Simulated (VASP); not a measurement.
# As (Pm-3m) in VASP: notebook, part 3 of 7

VASP 6.6.1.

## Step 31: Equation of state, PBEsol, 19.17 Å³/atom

INCAR

```
PREC = Accurate
ENCUT = 300
EDIFF = 1E-6
ISMEAR = 0
SIGMA = 0.05
LREAL = False
LASPH = True
NELM = 100
ALGO = Normal
ISIF = 2
LWAVE = False
LCHARG = False
GGA = PS
ADDGRID = False
```

KPOINTS

```
Automatic mesh
0
Gamma
  5 5 5
```

POSCAR

```
As
1.0
    2.6763699605      0.0000000000      0.0000000000
    0.0000000000      2.6763699605      0.0000000000
    0.0000000000      0.0000000000      2.6763699605
As
1
Direct
    0.5000000000      0.5000000000      0.5000000000
```

Command:

```bash
> cat potpaw_PBE.64/As/POTCAR > POTCAR
> mpirun -np 1 vasp_std > vasp.out
```

It used 2.1 s of CPU time on 1 thread of AMD EPYC 7R13 Processor (Zen 3) (shared host), which was overloaded at the time.

These settings aren't checked as converged: the numbers below hold their error.

What came out:

* Free energy: -4.9016 eV
* Pressure: 2.9 GPa
* Band gap on the k mesh: none (metal or under the smearing width)

Caveat: the k mesh is coarse (spacing up to 0.47 Å⁻¹), so the values aren't converged; the PAW data sets were made with another functional, which shifts forces and pressure a little.

## Step 32: Equation of state, PBEsol, 20.36 Å³/atom

INCAR is that of step 31.

KPOINTS is that of step 31.

POSCAR

```
As
1.0
    2.7304526116      0.0000000000      0.0000000000
    0.0000000000      2.7304526116      0.0000000000
    0.0000000000      0.0000000000      2.7304526116
As
1
Direct
    0.5000000000      0.5000000000      0.5000000000
```

Command:

```bash
> cat potpaw_PBE.64/As/POTCAR > POTCAR
> mpirun -np 1 vasp_std > vasp.out
```

Run time: 7.4 s. Hardware: 1 thread of AMD EPYC 7R13 (Zen 3), shared host; peak memory 0.07 GiB.

These settings aren't checked as converged: the numbers below hold their error.

What came out:

| Item | Value |
| --- | --- |
| Free energy | -4.9010 eV |
| Pressure | -2.8 GPa |
| Band gap on the k mesh | none (metal or under the smearing width) |

Caveat: the k mesh is coarse (spacing up to 0.46 Å⁻¹), so the values aren't converged; the PAW data sets were made with another functional, which shifts forces and pressure a little.

## Step 33: Equation of state, PBEsol, 19.17 Å³/atom

Changes to INCAR since step 32:

```diff
@@ -1,3 +1,3 @@
 PREC = Accurate
-ENCUT = 300
+ENCUT = 500
 EDIFF = 1E-6
```

KPOINTS

```
Automatic mesh
0
Gamma
  4 4 4
```

POSCAR

```
As
1.0
    2.6763699605      0.0000000000      0.0000000000
    0.0000000000      2.6763699605      0.0000000000
    0.0000000000      0.0000000000      2.6763699605
As
1
Direct
    0.5000000000      0.5000000000      0.5000000000
```

Potentials or basis: VASP PAW PBE potentials, release 64 (As).

Command:

```bash
> cat potpaw_PBE.64/As/POTCAR > POTCAR
> mpirun -np 1 vasp_std > vasp.out
```

It used 2.5 s of CPU time on 1 thread of AMD EPYC 7R13 Processor (Zen 3), with other jobs on the host, which was overloaded at the time.

The run converged, but some of its settings lie outside the range that counts as converged, so its numbers aren't taken as properties of the crystal.

What came out:

```
Free energy            : -4.5971 eV
Pressure               : 0.1 GPa
Band gap on the k mesh : none (metal or under the smearing width)
```

Caveat: the k mesh is coarse (spacing up to 0.59 Å⁻¹), so the values aren't converged; the PAW data sets were made with another functional, which shifts forces and pressure a little.

## Step 34: Equation of state, PBEsol, 20.36 Å³/atom

INCAR is that of step 33.

KPOINTS is that of step 33.

POSCAR

```
As
1.0
    2.7304526116      0.0000000000      0.0000000000
    0.0000000000      2.7304526116      0.0000000000
    0.0000000000      0.0000000000      2.7304526116
As
1
Direct
    0.5000000000      0.5000000000      0.5000000000
```

Command:

```bash
> cat potpaw_PBE.64/As/POTCAR > POTCAR
> mpirun -np 1 vasp_std > vasp.out
```

It used 2 s of CPU time on 1 thread of AMD EPYC 7R13 Processor (Zen 3) (shared host), which was overloaded at the time.

These settings aren't checked as converged: the numbers below hold their error.

Results:

```
Free energy            : -4.5785 eV
Pressure               : -4.8 GPa
Band gap on the k mesh : none (metal or under the smearing width)
```

Caveat: the k mesh is coarse (spacing up to 0.58 Å⁻¹), so the values aren't converged; the PAW data sets were made with another functional, which shifts forces and pressure a little.

## Step 35: Equation of state, PBEsol, 19.17 Å³/atom

Changes to INCAR since step 34:

```diff
@@ -1,3 +1,3 @@
 PREC = Accurate
-ENCUT = 500
+ENCUT = 250
 EDIFF = 1E-6
```

KPOINTS

```
Automatic mesh
0
Gamma
  6 6 6
```

POSCAR

```
As
1.0
    2.6763699605      0.0000000000      0.0000000000
    0.0000000000      2.6763699605      0.0000000000
    0.0000000000      0.0000000000      2.6763699605
As
1
Direct
    0.5000000000      0.5000000000      0.5000000000
```

Command:

```bash
> cat potpaw_PBE.64/As/POTCAR > POTCAR
> mpirun -np 1 vasp_std > vasp.out
```

It used 2.3 s of CPU time on 1 thread of AMD EPYC 7R13 Processor (Zen 3), with other jobs on the host, which was overloaded at the time.

These settings aren't checked as converged: the numbers below hold their error.

Results:

| Quantity | Value |
| --- | --- |
| Free energy | -5.0558 eV |
| Pressure | 1.4 GPa |
| Band gap on the k mesh | none (metal or under the smearing width) |

Caveat: the k mesh is coarse (spacing up to 0.39 Å⁻¹), so the values aren't converged; the cutoff is under 1.25 times the usual one of these potentials, so pressure, stress and relaxed cells hold a basis-set (Pulay) error; the PAW data sets were made with another functional, which shifts forces and pressure a little.

## Step 36: Equation of state, PBEsol, 20.36 Å³/atom

INCAR is that of step 35.

KPOINTS is that of step 35.

POSCAR

```
As
1.0
    2.7304526116      0.0000000000      0.0000000000
    0.0000000000      2.7304526116      0.0000000000
    0.0000000000      0.0000000000      2.7304526116
As
1
Direct
    0.5000000000      0.5000000000      0.5000000000
```

Potentials or basis: VASP PAW PBE potentials, release 64 (As).

Command:

```bash
> cat potpaw_PBE.64/As/POTCAR > POTCAR
> mpirun -np 1 vasp_std > vasp.out
```

It used 1.4 s of CPU time on 1 thread of AMD EPYC 7R13 Processor (Zen 3), with other jobs on the host, which was overloaded at the time.

The run converged, but some of its settings lie outside the range that counts as converged, so its numbers aren't taken as properties of the crystal.

Results:

- Free energy: -5.0476 eV
- Pressure: -2.9 GPa
- Band gap on the k mesh: none (metal or under the smearing width)

Caveat: the k mesh is coarse (spacing up to 0.38 Å⁻¹), so the values aren't converged; the cutoff is under 1.25 times the usual one of these potentials, so pressure, stress and relaxed cells hold a basis-set (Pulay) error; the PAW data sets were made with another functional, which shifts forces and pressure a little.

## Step 37: Equation of state, PBEsol, 19.17 Å³/atom

Changes to INCAR since step 36:

```diff
@@ -1,3 +1,3 @@
 PREC = Accurate
-ENCUT = 250
+ENCUT = 600
 EDIFF = 1E-6
```

KPOINTS

```
Automatic mesh
0
Gamma
  4 4 4
```

POSCAR

```
As
1.0
    2.6763699605      0.0000000000      0.0000000000
    0.0000000000      2.6763699605      0.0000000000
    0.0000000000      0.0000000000      2.6763699605
As
1
Direct
    0.5000000000      0.5000000000      0.5000000000
```

Command:

```bash
> cat potpaw_PBE.64/As/POTCAR > POTCAR
> mpirun -np 1 vasp_std > vasp.out
```

It used 2 s of CPU time on 1 thread of AMD EPYC 7R13 Processor (Zen 3), on a shared host, which was overloaded at the time.

The run converged, but some of its settings lie outside the range that counts as converged, so its numbers aren't taken as properties of the crystal.

Results:

```
Free energy            : -4.5971 eV
Pressure               : 0.1 GPa
Band gap on the k mesh : none (metal or under the smearing width)
```

Caveat: the k mesh is coarse (spacing up to 0.59 Å⁻¹), so the values aren't converged; the PAW data sets were made with another functional, which shifts forces and pressure a little.

## Step 38: Equation of state, PBEsol, 20.36 Å³/atom

INCAR is that of step 37.

KPOINTS is that of step 37.

POSCAR

```
As
1.0
    2.7304526116      0.0000000000      0.0000000000
    0.0000000000      2.7304526116      0.0000000000
    0.0000000000      0.0000000000      2.7304526116
As
1
Direct
    0.5000000000      0.5000000000      0.5000000000
```

Command:

```bash
> cat potpaw_PBE.64/As/POTCAR > POTCAR
> mpirun -np 1 vasp_std > vasp.out
```

It used 2.4 s of CPU time on 1 thread of AMD EPYC 7R13 Processor (Zen 3), on a shared host, which was overloaded at the time.

These settings aren't checked as converged: the numbers below hold their error.

Results:

| Property | Result |
| --- | --- |
| Free energy | -4.5785 eV |
| Pressure | -4.8 GPa |
| Band gap on the k mesh | none (metal or under the smearing width) |

Caveat: the k mesh is coarse (spacing up to 0.58 Å⁻¹), so the values aren't converged; the PAW data sets were made with another functional, which shifts forces and pressure a little.

## Step 39: Equation of state, PBEsol, 19.17 Å³/atom

Changes to INCAR since step 38:

```diff
@@ -1,3 +1,3 @@
 PREC = Accurate
-ENCUT = 600
+ENCUT = 200
 EDIFF = 1E-6
```

KPOINTS

```
Automatic mesh
0
Gamma
  7 7 7
```

POSCAR

```
As
1.0
    2.6763699605      0.0000000000      0.0000000000
    0.0000000000      2.6763699605      0.0000000000
    0.0000000000      0.0000000000      2.6763699605
As
1
Direct
    0.5000000000      0.5000000000      0.5000000000
```

Potentials or basis: VASP PAW PBE potentials, release 64 (As).

Command:

```bash
> cat potpaw_PBE.64/As/POTCAR > POTCAR
> mpirun -np 1 vasp_std > vasp.out
```

Run time: 7.8 s. Hardware: 1 thread of AMD EPYC 7R13 (Zen 3), shared host; peak memory 0.07 GiB.

The run converged, but a check on its numbers failed (symmetry, net force, bounds or a known fault of this set-up), so they aren't taken as properties of the crystal.

Caveat: the cutoff lies under the usual one of these potentials, so the numbers hold a large basis-set error; the PAW data sets were made with another functional, which shifts forces and pressure a little.

## Step 40: Equation of state, PBEsol, 20.36 Å³/atom

INCAR is that of step 39.

KPOINTS is that of step 39.

POSCAR

```
As
1.0
    2.7304526116      0.0000000000      0.0000000000
    0.0000000000      2.7304526116      0.0000000000
    0.0000000000      0.0000000000      2.7304526116
As
1
Direct
    0.5000000000      0.5000000000      0.5000000000
```

Command:

```bash
> cat potpaw_PBE.64/As/POTCAR > POTCAR
> mpirun -np 1 vasp_std > vasp.out
```

It took 7.5 s on 1 thread of AMD EPYC 7R13 (Zen 3), shared host; peak memory 0.07 GiB.

The run converged, but a check on its numbers failed (symmetry, net force, bounds or a known fault of this set-up), so they aren't taken as properties of the crystal.

Caveat: the cutoff lies under the usual one of these potentials, so the numbers hold a large basis-set error; the PAW data sets were made with another functional, which shifts forces and pressure a little.

## Step 41: Equation of state, PBEsol, 19.17 Å³/atom

Changes to INCAR since step 40:

```diff
@@ -1,3 +1,3 @@
 PREC = Accurate
-ENCUT = 200
+ENCUT = 400
 EDIFF = 1E-6
```

KPOINTS

```
Automatic mesh
0
Gamma
  5 5 5
```

POSCAR

```
As
1.0
    2.6763699605      0.0000000000      0.0000000000
    0.0000000000      2.6763699605      0.0000000000
    0.0000000000      0.0000000000      2.6763699605
As
1
Direct
    0.5000000000      0.5000000000      0.5000000000
```

Command:

```bash
> cat potpaw_PBE.64/As/POTCAR > POTCAR
> mpirun -np 1 vasp_std > vasp.out
```

It took 7.5 s on 1 thread of AMD EPYC 7R13 (Zen 3), shared host; peak memory 0.08 GiB.

The run converged, but some of its settings lie outside the range that counts as converged, so its numbers aren't taken as properties of the crystal.

What came out:

* Free energy: -4.9018 eV
* Pressure: 2.8 GPa
* Band gap on the k mesh: none (metal or under the smearing width)

Caveat: the k mesh is coarse (spacing up to 0.47 Å⁻¹), so the values aren't converged; the PAW data sets were made with another functional, which shifts forces and pressure a little.

## Step 42: Equation of state, PBEsol, 20.36 Å³/atom

INCAR is that of step 41.

KPOINTS is that of step 41.

POSCAR

```
As
1.0
    2.7304526116      0.0000000000      0.0000000000
    0.0000000000      2.7304526116      0.0000000000
    0.0000000000      0.0000000000      2.7304526116
As
1
Direct
    0.5000000000      0.5000000000      0.5000000000
```

Potentials or basis: VASP PAW PBE potentials, release 64 (As).

Command:

```bash
> cat potpaw_PBE.64/As/POTCAR > POTCAR
> mpirun -np 1 vasp_std > vasp.out
```

Wall time 6.3 s (1 thread of AMD EPYC 7R13 (Zen 3), shared host); peak memory 0.07 GiB.

The run converged, but some of its settings lie outside the range that counts as converged, so its numbers aren't taken as properties of the crystal.

Results:

```yaml
Free_energy: -4.9012 eV
Pressure: -2.8 GPa
Band_gap_on_the_k_mesh: none (metal or under the smearing width)
```

Caveat: the k mesh is coarse (spacing up to 0.46 Å⁻¹), so the values aren't converged; the PAW data sets were made with another functional, which shifts forces and pressure a little.

## Step 43: Equation of state, PBEsol, 19.17 Å³/atom

Changes to INCAR since step 42:

```diff
@@ -4,3 +4,3 @@
 ISMEAR = 0
-SIGMA = 0.05
+SIGMA = 0.5
 LREAL = False
```

KPOINTS is that of step 42.

POSCAR

```
As
1.0
    2.6763699605      0.0000000000      0.0000000000
    0.0000000000      2.6763699605      0.0000000000
    0.0000000000      0.0000000000      2.6763699605
As
1
Direct
    0.5000000000      0.5000000000      0.5000000000
```

Command:

```bash
> cat potpaw_PBE.64/As/POTCAR > POTCAR
> mpirun -np 1 vasp_std > vasp.out
```

Run time: 7.9 s. Hardware: 1 thread of AMD EPYC 7R13 (Zen 3), shared host; peak memory 0.08 GiB.

These settings aren't checked as converged: the numbers below hold their error.

What came out:

| Item | Value |
| --- | --- |
| Free energy | -4.9497 eV |
| Pressure | 2.3 GPa |
| Band gap on the k mesh | none (metal or under the smearing width) |

Caveat: the k mesh is coarse (spacing up to 0.47 Å⁻¹), so the values aren't converged; the PAW data sets were made with another functional, which shifts forces and pressure a little.

## Step 44: Equation of state, PBEsol, 20.36 Å³/atom

INCAR is that of step 43.

KPOINTS is that of step 43.

POSCAR

```
As
1.0
    2.7304526116      0.0000000000      0.0000000000
    0.0000000000      2.7304526116      0.0000000000
    0.0000000000      0.0000000000      2.7304526116
As
1
Direct
    0.5000000000      0.5000000000      0.5000000000
```

Command:

```bash
> cat potpaw_PBE.64/As/POTCAR > POTCAR
> mpirun -np 1 vasp_std > vasp.out
```

Run time: 8 s. Hardware: 1 thread of AMD EPYC 7R13 (Zen 3), shared host; peak memory 0.08 GiB.

The run converged, but some of its settings lie outside the range that counts as converged, so its numbers aren't taken as properties of the crystal.

What came out:

```yaml
Free_energy: -4.9460 eV
Pressure: -3.1 GPa
Band_gap_on_the_k_mesh: none (metal or under the smearing width)
```

Caveat: the k mesh is coarse (spacing up to 0.46 Å⁻¹), so the values aren't converged; the PAW data sets were made with another functional, which shifts forces and pressure a little.

## Step 45: Equation of state, PBEsol, 19.17 Å³/atom

Changes to INCAR since step 44:

```diff
@@ -4,3 +4,3 @@
 ISMEAR = 0
-SIGMA = 0.5
+SIGMA = 0.2
 LREAL = False
```

KPOINTS is that of step 44.

POSCAR

```
As
1.0
    2.6763699605      0.0000000000      0.0000000000
    0.0000000000      2.6763699605      0.0000000000
    0.0000000000      0.0000000000      2.6763699605
As
1
Direct
    0.5000000000      0.5000000000      0.5000000000
```

Potentials or basis: VASP PAW PBE potentials, release 64 (As).

Command:

```bash
> cat potpaw_PBE.64/As/POTCAR > POTCAR
> mpirun -np 1 vasp_std > vasp.out
```

It used 2.3 s of CPU time on 1 thread of AMD EPYC 7R13 Processor (Zen 3), on a shared host, which was overloaded at the time.

These settings aren't checked as converged: the numbers below hold their error.

Results:

| Property | Result |
| --- | --- |
| Free energy | -4.9165 eV |
| Pressure | 2.4 GPa |
| Band gap on the k mesh | none (metal or under the smearing width) |

Caveat: the k mesh is coarse (spacing up to 0.47 Å⁻¹), so the values aren't converged; the PAW data sets were made with another functional, which shifts forces and pressure a little.

## Step 46: Equation of state, PBEsol, 20.36 Å³/atom

INCAR is that of step 45.

KPOINTS is that of step 45.

POSCAR

```
As
1.0
    2.7304526116      0.0000000000      0.0000000000
    0.0000000000      2.7304526116      0.0000000000
    0.0000000000      0.0000000000      2.7304526116
As
1
Direct
    0.5000000000      0.5000000000      0.5000000000
```

Command:

```bash
> cat potpaw_PBE.64/As/POTCAR > POTCAR
> mpirun -np 1 vasp_std > vasp.out
```

Run time: 8 s. Hardware: 1 thread of AMD EPYC 7R13 (Zen 3), shared host; peak memory 0.08 GiB.

The run converged, but some of its settings lie outside the range that counts as converged, so its numbers aren't taken as properties of the crystal.

Results:

- Free energy: -4.9137 eV
- Pressure: -3.0 GPa
- Band gap on the k mesh: none (metal or under the smearing width)

Caveat: the k mesh is coarse (spacing up to 0.46 Å⁻¹), so the values aren't converged; the PAW data sets were made with another functional, which shifts forces and pressure a little.

## Step 47: Equation of state, PBEsol, 19.17 Å³/atom

Changes to INCAR since step 46:

```diff
@@ -4,3 +4,3 @@
 ISMEAR = 0
-SIGMA = 0.2
+SIGMA = 0.01
 LREAL = False
```

KPOINTS is that of step 46.

POSCAR

```
As
1.0
    2.6763699605      0.0000000000      0.0000000000
    0.0000000000      2.6763699605      0.0000000000
    0.0000000000      0.0000000000      2.6763699605
As
1
Direct
    0.5000000000      0.5000000000      0.5000000000
```

Command:

```bash
> cat potpaw_PBE.64/As/POTCAR > POTCAR
> mpirun -np 1 vasp_std > vasp.out
```

Wall time 7.8 s (1 thread of AMD EPYC 7R13 (Zen 3), shared host); peak memory 0.08 GiB.

The run converged, but some of its settings lie outside the range that counts as converged, so its numbers aren't taken as properties of the crystal.

Results:

| Quantity | Value |
| --- | --- |
| Free energy | -4.8989 eV |
| Pressure | 2.9 GPa |
| Band gap on the k mesh | none (metal or under the smearing width) |

Caveat: the k mesh is coarse (spacing up to 0.47 Å⁻¹), so the values aren't converged; the PAW data sets were made with another functional, which shifts forces and pressure a little.

## Step 48: Equation of state, PBEsol, 20.36 Å³/atom

INCAR is that of step 47.

KPOINTS is that of step 47.

POSCAR

```
As
1.0
    2.7304526116      0.0000000000      0.0000000000
    0.0000000000      2.7304526116      0.0000000000
    0.0000000000      0.0000000000      2.7304526116
As
1
Direct
    0.5000000000      0.5000000000      0.5000000000
```

Potentials or basis: VASP PAW PBE potentials, release 64 (As).

Command:

```bash
> cat potpaw_PBE.64/As/POTCAR > POTCAR
> mpirun -np 1 vasp_std > vasp.out
```

It used 1.5 s of CPU time on 1 thread of AMD EPYC 7R13 Processor (Zen 3) (shared host), which was overloaded at the time.

These settings aren't checked as converged: the numbers below hold their error.

Results:

* Free energy: -4.8983 eV
* Pressure: -2.8 GPa
* Band gap on the k mesh: none (metal or under the smearing width)

Caveat: the k mesh is coarse (spacing up to 0.46 Å⁻¹), so the values aren't converged; the PAW data sets were made with another functional, which shifts forces and pressure a little.

## Step 49: Equation of state, PBEsol, 19.17 Å³/atom

Changes to INCAR since step 48:

```diff
@@ -1,2 +1,2 @@
-PREC = Accurate
+PREC = Low
 ENCUT = 400
@@ -4,3 +4,3 @@
 ISMEAR = 0
-SIGMA = 0.01
+SIGMA = 0.05
 LREAL = False
```

KPOINTS is that of step 48.

POSCAR

```
As
1.0
    2.6763699605      0.0000000000      0.0000000000
    0.0000000000      2.6763699605      0.0000000000
    0.0000000000      0.0000000000      2.6763699605
As
1
Direct
    0.5000000000      0.5000000000      0.5000000000
```

Command:

```bash
> cat potpaw_PBE.64/As/POTCAR > POTCAR
> mpirun -np 1 vasp_std > vasp.out
```

Run time: 7.1 s. Hardware: 1 thread of AMD EPYC 7R13 (Zen 3), shared host; peak memory 0.07 GiB.

These settings aren't checked as converged: the numbers below hold their error.

Results:

| Property | Result |
| --- | --- |
| Free energy | -4.9020 eV |
| Pressure | 2.8 GPa |
| Band gap on the k mesh | none (metal or under the smearing width) |

Caveat: the k mesh is coarse (spacing up to 0.47 Å⁻¹), so the values aren't converged; the PAW data sets were made with another functional, which shifts forces and pressure a little.

## Step 50: Equation of state, PBEsol, 20.36 Å³/atom

INCAR is that of step 49.

KPOINTS is that of step 49.

POSCAR

```
As
1.0
    2.7304526116      0.0000000000      0.0000000000
    0.0000000000      2.7304526116      0.0000000000
    0.0000000000      0.0000000000      2.7304526116
As
1
Direct
    0.5000000000      0.5000000000      0.5000000000
```

Command:

```bash
> cat potpaw_PBE.64/As/POTCAR > POTCAR
> mpirun -np 1 vasp_std > vasp.out
```

Run time: 7.3 s. Hardware: 1 thread of AMD EPYC 7R13 (Zen 3), shared host; peak memory 0.07 GiB.

These settings aren't checked as converged: the numbers below hold their error.

What came out:

```yaml
Free_energy: -4.9011 eV
Pressure: -2.8 GPa
Band_gap_on_the_k_mesh: none (metal or under the smearing width)
```

Caveat: the k mesh is coarse (spacing up to 0.46 Å⁻¹), so the values aren't converged; the PAW data sets were made with another functional, which shifts forces and pressure a little.

(Continued in part 4 of 7.)
